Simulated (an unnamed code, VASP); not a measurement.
**Al2O3 (partly crystallised Al2O3 at 2000 K): VASP beside the unnamed code**

Aim: how closely do two programs agree when they are given the same cell, functional and k mesh? Of the first pair: The structure shown is the start of the unnamed-code relaxation below; VASP solves that cell, so the two are compared at the walk's first step.

Calculated with the unnamed code; plane waves, with VASP 6.6.1 beside it; RPBE.

## 1. The structure

The cell holds 150 atoms: 60 Al and 90 O. Its edges and angles: a = 11.502 Å, b = 11.236 Å, c = 11.329 Å, α = 85.5°, β = 90.7°, γ = 88.7°. As first built, before any earlier steps moved the atoms or strained the cell (in the runner's words): 150 atoms (60 Al, 90 O) placed at random at 3 g/cm^3, melted at 5000 K for 10 ps at fixed volume with the Morse and Coulomb pair potential with partial charges (Pedone, Malavasi, Menziani, Cormack and Segre, J. Phys. Chem. B 110, 11780 (2006)). Snapshot at the end of a hold of 10 ps at 2000 K and zero pressure.

## 2. The unnamed code: relaxation, RPBE

The unnamed code runs on its PAW soft_1 files.

The two programs are compared at the cell with which this relaxation starts, whose forces are those of its first step.

The input, input.yaml:

```yaml
crystal:
  lattice:
    - [11.50083, 0.13446, -0.07708]
    - [0.13312, 11.22665, 0.4406]
    - [-0.07631, 0.4406, 11.31989]
  atoms:
    - { symbol: Al, position: [0.30991, 0.93945, 0.71555] }
    - { symbol: Al, position: [0.30509, 0.982, 0.18855] }
    - { symbol: Al, position: [0.29842, 0.65181, 0.39077] }
    - { symbol: Al, position: [0.81387, 0.95833, 0.72551] }
    - { symbol: Al, position: [0.81306, 0.9459, 0.23289] }
    - { symbol: Al, position: [0.23061, 0.4254, 0.17178] }
    - { symbol: Al, position: [0.58173, 0.28994, 0.69485] }
    - { symbol: Al, position: [0.82817, 0.21901, 0.82812] }
    - { symbol: Al, position: [0.34523, 0.21797, 0.57937] }
    - { symbol: Al, position: [0.18009, 0.79379, 0.23055] }
    - { symbol: Al, position: [0.49015, 0.78588, 0.39026] }
    - { symbol: Al, position: [0.96477, 0.78129, 0.883] }
    - { symbol: Al, position: [0.4579, 0.77012, 0.62161] }
    - { symbol: Al, position: [0.52351, 0.02815, 0.24718] }
    - { symbol: Al, position: [0.07484, 0.25263, 0.1864] }
    - { symbol: Al, position: [0.33173, 0.59909, 0.94146] }
    - { symbol: Al, position: [0.97765, 0.74779, 0.63693] }
    - { symbol: Al, position: [0.7087, 0.85254, 0.98946] }
    - { symbol: Al, position: [0.27881, 0.63802, 0.66436] }
    - { symbol: Al, position: [0.71008, 0.4926, 0.2664] }
    - { symbol: Al, position: [0.43544, 0.47817, 0.54263] }
    - { symbol: Al, position: [0.67812, 0.77972, 0.64317] }
    - { symbol: Al, position: [0.34587, 0.23846, 0.05918] }
    - { symbol: Al, position: [0.71825, 0.72128, 0.27392] }
    - { symbol: Al, position: [0.825, 0.23059, 0.56698] }
    - { symbol: Al, position: [0.32049, 0.37735, 0.80218] }
    - { symbol: Al, position: [0.19405, 0.83574, 0.96498] }
    - { symbol: Al, position: [0.96947, 0.4805, 0.27641] }
    - { symbol: Al, position: [0.07184, 0.28117, 0.69024] }
    - { symbol: Al, position: [0.44087, 0.49741, 0.26716] }
[... 114 atom lines left out ...]
    - { symbol: O, position: [0.95058, 0.64429, 0.52195] }
    - { symbol: O, position: [0.12005, 0.70818, 0.90458] }
    - { symbol: O, position: [0.38877, 0.35228, 0.19015] }
    - { symbol: O, position: [0.82863, 0.42572, 0.54078] }
    - { symbol: O, position: [0.69316, 0.6084, 0.65546] }
    - { symbol: O, position: [0.05301, 0.45099, 0.41619] }
kpoints:
  mp_grid: { grid: [1, 1, 1] }
hamiltonian:
  xc: rpbe
  pseudopotentials: { kind: paw, paw: { folder: soft_1 } }
scf:
  occupations: { method: fixed }
output:
  forces: true
  eigenvalues: true
  stress: true
relax:
  f_tol: 0.05
  max_steps: 70
```

Launch:

```
> dft run input.yaml --threads 4 --pin off --max-ram 8192MiB --backend cpu --events-out ev --progress --plain --runs-dir out
```

Numbers of over 12 decimals in the logs are rounded to 6 here.

Log:

```text
Warning: output.stress: scf.convergence.dr2_threshold = 1e-7 eV (the SCF's general default) is looser than the 1.08e-8 eV advised for a printed stress (1e-10 eV for each atom of the cell: 150, of which 108 are counted). What an SCF threshold leaves in a stress goes as its square root, and in the free energy as the threshold itself, and one threshold admits the most on a small cell: [figures from the program's tests c [...]
Engine: dft, aarch64-unknown-linux-gnu
Pseudopotentials: kind: paw
Pseudopotential: Al, paw, valence charge 3, recommended cutoff 420 eV (normal), soft_1/Al.paw
Pseudopotential: O, paw, valence charge 6, recommended cutoff 420 eV (normal), soft_1/O.paw
Functional definition: RPBE
  parameter kappa = 0.804
  parameter beta = 0.066725
  exchange = rpbe_x(kappa = kappa, mu = beta*pi^2/3)
  correlation = pbe_c(beta = beta)
Crystal: 150 atoms, lattice volume = 1459.066 Å³
Basis set: ecut = 420 eV, 28553 PW (Γ), exchange–correlation on 160×160×160 points (8 copies of the dense FFT grid, shifted against one another)
Bands: 510, of which v1, the nominal top of the filled ones, is band 360 counted from 1 (359 counted from 0)
Symmetry: 1 space group operations
Space group: P1 (ITA 1), of the structure as read, at distance tolerance 1.1e-4 Å
k-points: 1
Non-local potential: Al, projectors of the file, l = 0: 2, l = 1: 2, l = 2: 1
Non-local potential: O, projectors of the file, l = 0: 2, l = 1: 2, l = 2: 1
PAW form: soft (Blöchl's): semilocal exchange-correlation on the pseudo side does not see the compensation charge
PAW frozen core: Al, regenerated for the run's functional, and the local potential with it (the file was generated under x = pbe(κ = 0.804, μ = 0.219515), c = pbe(β = 0.066725))
PAW frozen core: O, regenerated for the run's functional, and the local potential with it (the file was generated under x = pbe(κ = 0.804, μ = 0.219515), c = pbe(β = 0.066725))
PAW one-centre angular grid: Al, 110 points (default); XC on 64 Gauss nodes
PAW one-centre angular grid: O, 110 points (default); XC on 64 Gauss nodes
Initial density: superposition of atomic densities (chi_scale 0.1, normalization cell, long waves kept (reshape's long-wave potential 0.07 eV rms))
Initial wavefunctions: pseudopotential atomic-orbital guess
Functional: x = rpbe, c = pbe(β = 0.066725)
SCF iter   1: F=—  HF=-83914.185837 eV  |F-HF|=—  |Δ(HF+E_count)|=         —  Δρ=1.28e-1  dr2=2.40e2  ethr=3.10e-3  ⟨swp⟩=5.0  Hψ=1716  notcnv=0  defer=147
preconditioner: auto → Resta (q_TF=auto, 2.425 Å⁻¹)  ε∞=3.2  [insulator: Δε(μ)=5.526 eV  Ē_g=17.410 eV  n_scr=354 (ndim 8)  ℏωp=26.1 eV  f_vac=0.002  ε∞_Penn≈3.2]
SCF iter   2: F=—  HF=-83854.708504 eV  |F-HF|=—  |Δ(HF+E_count)|=    5.95e1  Δρ=4.47e-2  dr2=1.54e1  ethr=3.10e-3  ⟨swp⟩=3.0  Hψ=957  notcnv=0  defer=146
SCF iter   3: F=—  HF=-83853.595108 eV  |F-HF|=—  |Δ(HF+E_count)|=    1.11e0  Δρ=2.27e-2  dr2=4.94e0  ethr=2.14e-3  ⟨swp⟩=2.0  Hψ=590  notcnv=0  defer=147
SCF iter   4: F=—  HF=-83854.061983 eV  |F-HF|=—  |Δ(HF+E_count)|=   4.67e-1  Δρ=3.28e-3  dr2=1.14e-1  ethr=6.87e-4  ⟨swp⟩=3.0  Hψ=637  notcnv=0  defer=147
SCF iter   5: F=—  HF=-83854.102085 eV  |F-HF|=—  |Δ(HF+E_count)|=   4.01e-2  Δρ=1.46e-3  dr2=2.45e-2  ethr=1.58e-5  ⟨swp⟩=3.0  Hψ=894  notcnv=0  defer=148
SCF iter   6: F=—  HF=-83854.125690 eV  |F-HF|=—  |Δ(HF+E_count)|=   2.36e-2  Δρ=5.08e-4  dr2=3.88e-3  ethr=3.40e-6  ⟨swp⟩=3.0  Hψ=795  notcnv=0  defer=148
SCF iter   7: F=—  HF=-83854.132164 eV  |F-HF|=—  |Δ(HF+E_count)|=   6.47e-3  Δρ=3.26e-4  dr2=1.28e-3  ethr=5.39e-7  ⟨swp⟩=3.0  Hψ=732  notcnv=0  defer=148
SCF iter   8: F=—  HF=-83854.132584 eV  |F-HF|=—  |Δ(HF+E_count)|=   4.20e-4  Δρ=5.41e-5  dr2=5.33e-5  ethr=1.78e-7  ⟨swp⟩=2.0  Hψ=655  notcnv=0  defer=148
SCF iter   9: F=—  HF=-83854.132741 eV  |F-HF|=—  |Δ(HF+E_count)|=   1.58e-4  Δρ=3.83e-5  dr2=1.68e-5  ethr=7.40e-9  ⟨swp⟩=23.0  Hψ=3734  notcnv=0
[...]
- { symbol: Al, position: [0.468870, 0.785238, 0.873640] }
    - { symbol: Al, position: [0.094029, 0.580132, 0.031743] }
    - { symbol: Al, position: [0.060852, 0.993207, 0.336548] }
    - { symbol: Al, position: [0.571604, 0.294105, 0.180253] }
    - { symbol: Al, position: [0.593290, 0.583761, 0.032185] }
    - { symbol: Al, position: [0.317087, 0.959169, 0.468565] }
    - { symbol: Al, position: [0.567895, 0.314175, 0.934389] }
    - { symbol: Al, position: [0.820709, 0.339483, 0.070305] }
    - { symbol: Al, position: [0.059525, 0.308399, 0.941345] }
    - { symbol: Al, position: [0.573734, 0.273940, 0.441963] }
    - { symbol: Al, position: [0.975198, 0.487588, 0.547432] }
    - { symbol: Al, position: [0.837447, 0.579618, 0.902314] }
    - { symbol: Al, position: [0.995109, 0.731859, 0.388061] }
    - { symbol: Al, position: [0.701372, 0.528501, 0.530661] }
    - { symbol: Al, position: [0.220246, 0.418813, 0.432371] }
    - { symbol: Al, position: [0.828492, 0.197678, 0.315172] }
    - { symbol: Al, position: [0.495173, 0.057849, 0.946071] }
    - { symbol: O, position: [0.443488, 0.946030, 0.357791] }
    - { symbol: O, position: [0.807545, 0.834171, 0.867373] }
    - { symbol: O, position: [0.446934, 0.595220, 0.647795] }
    - { symbol: O, position: [0.329809, 0.123274, 0.455528] }
    - { symbol: O, position: [0.534381, 0.189186, 0.064558] }
    - { symbol: O, position: [0.868589, 0.037138, 0.099954] }
    - { symbol: O, position: [0.075301, 0.465625, 0.166378] }
    - { symbol: O, position: [0.686844, 0.606590, 0.900098] }
    - { symbol: O, position: [0.250732, 0.535448, 0.050319] }
    - { symbol: O, position: [0.193228, 0.283669, 0.817178] }
    - { symbol: O, position: [0.837022, 0.424601, 0.219338] }
    - { symbol: O, position: [0.563025, 0.754659, 0.749023] }
    - { symbol: O, position: [0.194186, 0.294234, 0.314400] }
    - { symbol: O, position: [0.545690, 0.170569, 0.818715] }
    - { symbol: O, position: [0.205644, 0.938836, 0.588163] }
    - { symbol: O, position: [0.191603, 0.293081, 0.549418] }
    - { symbol: O, position: [0.970472, 0.265978, 0.314839] }
    - { symbol: O, position: [0.795763, 0.831617, 0.359824] }
    - { symbol: O, position: [0.529474, 0.182485, 0.584529] }
    - { symbol: O, position: [0.462714, 0.948414, 0.836575] }
    - { symbol: O, position: [0.740065, 0.231122, 0.958752] }
    - { symbol: O, position: [0.967770, 0.272721, 0.071222] }
    - { symbol: O, position: [0.928387, 0.660277, 0.00777903] }
    - { symbol: O, position: [0.527363, 0.185797, 0.312805] }
[...]
- { symbol: O, position: [0.571459, 0.778213, 0.259691] }
    - { symbol: O, position: [0.739822, 0.251122, 0.695836] }
    - { symbol: O, position: [0.951122, 0.644415, 0.519558] }
    - { symbol: O, position: [0.126528, 0.700711, 0.901721] }
    - { symbol: O, position: [0.391681, 0.350790, 0.190906] }
    - { symbol: O, position: [0.828645, 0.437335, 0.540935] }
    - { symbol: O, position: [0.691239, 0.610098, 0.655169] }
    - { symbol: O, position: [0.054867, 0.450271, 0.415809] }
```

The job ended after 2.3 min (4 threads of Arm Neoverse V2, shared host; peak memory 2.2 GiB).

In the SCF lines HF is the Harris–Foulkes energy and dr2 the Hartree energy of the density residual, in eV; the loop may stop once dr2 is under the threshold and the program's other checks hold. Hψ counts applications of the Hamiltonian.

## 3. VASP: single point, RPBE, start cell, pair 1

The same cell, functional and mesh now go to VASP, with its own data sets.

Lines of VASP's logs that name or quote its potential files are left out.

The input, INCAR:

```
SYSTEM = Al2O3
PREC = Accurate
ENCUT = 520
EDIFF = 1E-06
NELM = 120
ISMEAR = 0
SIGMA = 0.01
LREAL = Auto
ALGO = Normal
GGA = RP
NBANDS = 465
LORBIT = 11
LWAVE = .FALSE.
LCHARG = .FALSE.
ISIF = 2
LASPH = .TRUE.
GGA_COMPAT = .FALSE.
EFERMI = MIDGAP
```

The input, POSCAR:

```
Al2O3
1.0
   11.5008300000      0.1344600000     -0.0770800000
    0.1331200000     11.2266500000      0.4406000000
   -0.0763100000      0.4406000000     11.3198900000
Al O
60 90
Direct
    0.3099119279      0.9394482897      0.7155517496
    0.3050878836      0.9820029586      0.1885482695
    0.2984177237      0.6518061776      0.3907737828
    0.8138709223      0.9583274782      0.7255100609
    0.8130590611      0.9458978424      0.2328916626
    0.2306076613      0.4253990007      0.1717812133
    0.5817342979      0.2899378127      0.6948471654
    0.8281697059      0.2190122782      0.8281209898
    0.3452268116      0.2179734553      0.5793670237
    0.1800934534      0.7937900319      0.2305532753
    0.4901527975      0.7858840092      0.3902617855
    0.9647718182      0.7812863380      0.8829970831
    0.4578988710      0.7701183008      0.6216121112
    0.5235113746      0.0281474125      0.2471800085
    0.0748375601      0.2526317537      0.1864027767
    0.3317318564      0.5990913211      0.9414588177
    0.9776475168      0.7477933388      0.6369301579
    0.7086980589      0.8525385239      0.9894617326
    0.2788115703      0.6380170437      0.6643598557
    0.7100838731      0.4925999523      0.2663977941
    0.4354428023      0.4781719187      0.5426273033
    0.6781235891      0.7797195375      0.6431710324
    0.3458682505      0.2384612089      0.0591784475
    0.7182513338      0.7212778396      0.2739220785
    0.8249987462      0.2305903955      0.5669836699
    0.3204882871      0.3773492926      0.8021759168
    0.1940541623      0.8357380597      0.9649768245
    0.9694716961      0.4804958732      0.2764090814
    0.0718420042      0.2811720238      0.6902410879
    0.4408701141      0.4974065984      0.2671602746
[... 114 atom lines left out ...]
    0.9505802651      0.6442896662      0.5219482433
    0.1200483199      0.7081810719      0.9045784671
    0.3887731925      0.3522819785      0.1901477133
    0.8286267347      0.4257204144      0.5407824753
    0.6931611095      0.6084006020      0.6554628670
    0.0530069076      0.4509894881      0.4161860057
```

The input, KPOINTS:

```
Automatic mesh
0
Gamma
1 1 1
0 0 0
```

The projector-augmented-wave data sets are Al and O (PBE family, release 64).

Launch:

```
> export OMP_NUM_THREADS=3
> mpirun -np 1 vasp_gam
```

Log:

```text
[banner, memory and clock lines left out]
running    1 mpi-ranks, on    1 nodes
[...]
Offloading initialized ...    1 GPUs detected
[...]
|                                                                             |
|               ----> ADVICE to this user running VASP <----                  |
|                                                                             |
|     You enforced a specific xc type in the INCAR file but a different       |
|     [... a line on the potential file left out ...]
|     I HOPE YOU KNOW WHAT YOU ARE DOING!                                     |
|                                                                             |

 LDA part: xc-table for (Slater+PW92), standard interpolation
 POSCAR, INCAR and KPOINTS ok, starting setup
[...]
entering main loop
       N       E                     dE             d eps       ncg     rms          rms(c)
DAV:   1     0.610764228882E+04    0.61076E+04   -0.43006E+05   946   0.155E+03
DAV:   2    -0.685860874015E+03   -0.67935E+04   -0.65378E+04  1139   0.368E+02
DAV:   3    -0.117530321527E+04   -0.48944E+03   -0.48601E+03  1116   0.102E+02
DAV:   4    -0.118348127359E+04   -0.81781E+01   -0.81482E+01  1092   0.147E+01
[...]
DAV:  17    -0.105008484332E+04    0.49068E-05   -0.36709E-05  1108   0.151E-02    0.101E-02
DAV:  18    -0.105008484381E+04   -0.48433E-06   -0.16985E-05  1084   0.721E-03    0.548E-03
DAV:  19    -0.105008484298E+04    0.83066E-06   -0.32854E-06   884   0.409E-03
   1 F= -.10500848E+04 E0= -.10500848E+04  d E =0.000000E+00
```

From OUTCAR (step 3):

```text
  FREE ENERGIE OF THE ION-ELECTRON SYSTEM (eV)
  ---------------------------------------------------
  free  energy   TOTEN  =     -1050.0848429756 eV

  energy  without entropy=    -1050.0848429756  energy(sigma->0) =    -1050.08484298
```

The run ends at a pressure of 1.50 GPa, with forces up to 0.27 eV/Å.

(Part 1 of 2 ends here.)

[Lines on the potential files, build, host, timing and source positions are cut from VASP's logs without a mark.]

[Logs are printed without paths, hosts, clocks, repeated set-up lines and the standing remarks that a program may print on its own settings, such as how far it seeks lower states.]

[Hosts, paths, dates, database ids (printed as entryN), source tags and the programs' standing remarks are cut or masked in the printed files.]

[VASP runs that did not converge can be left out without a line of their own.]
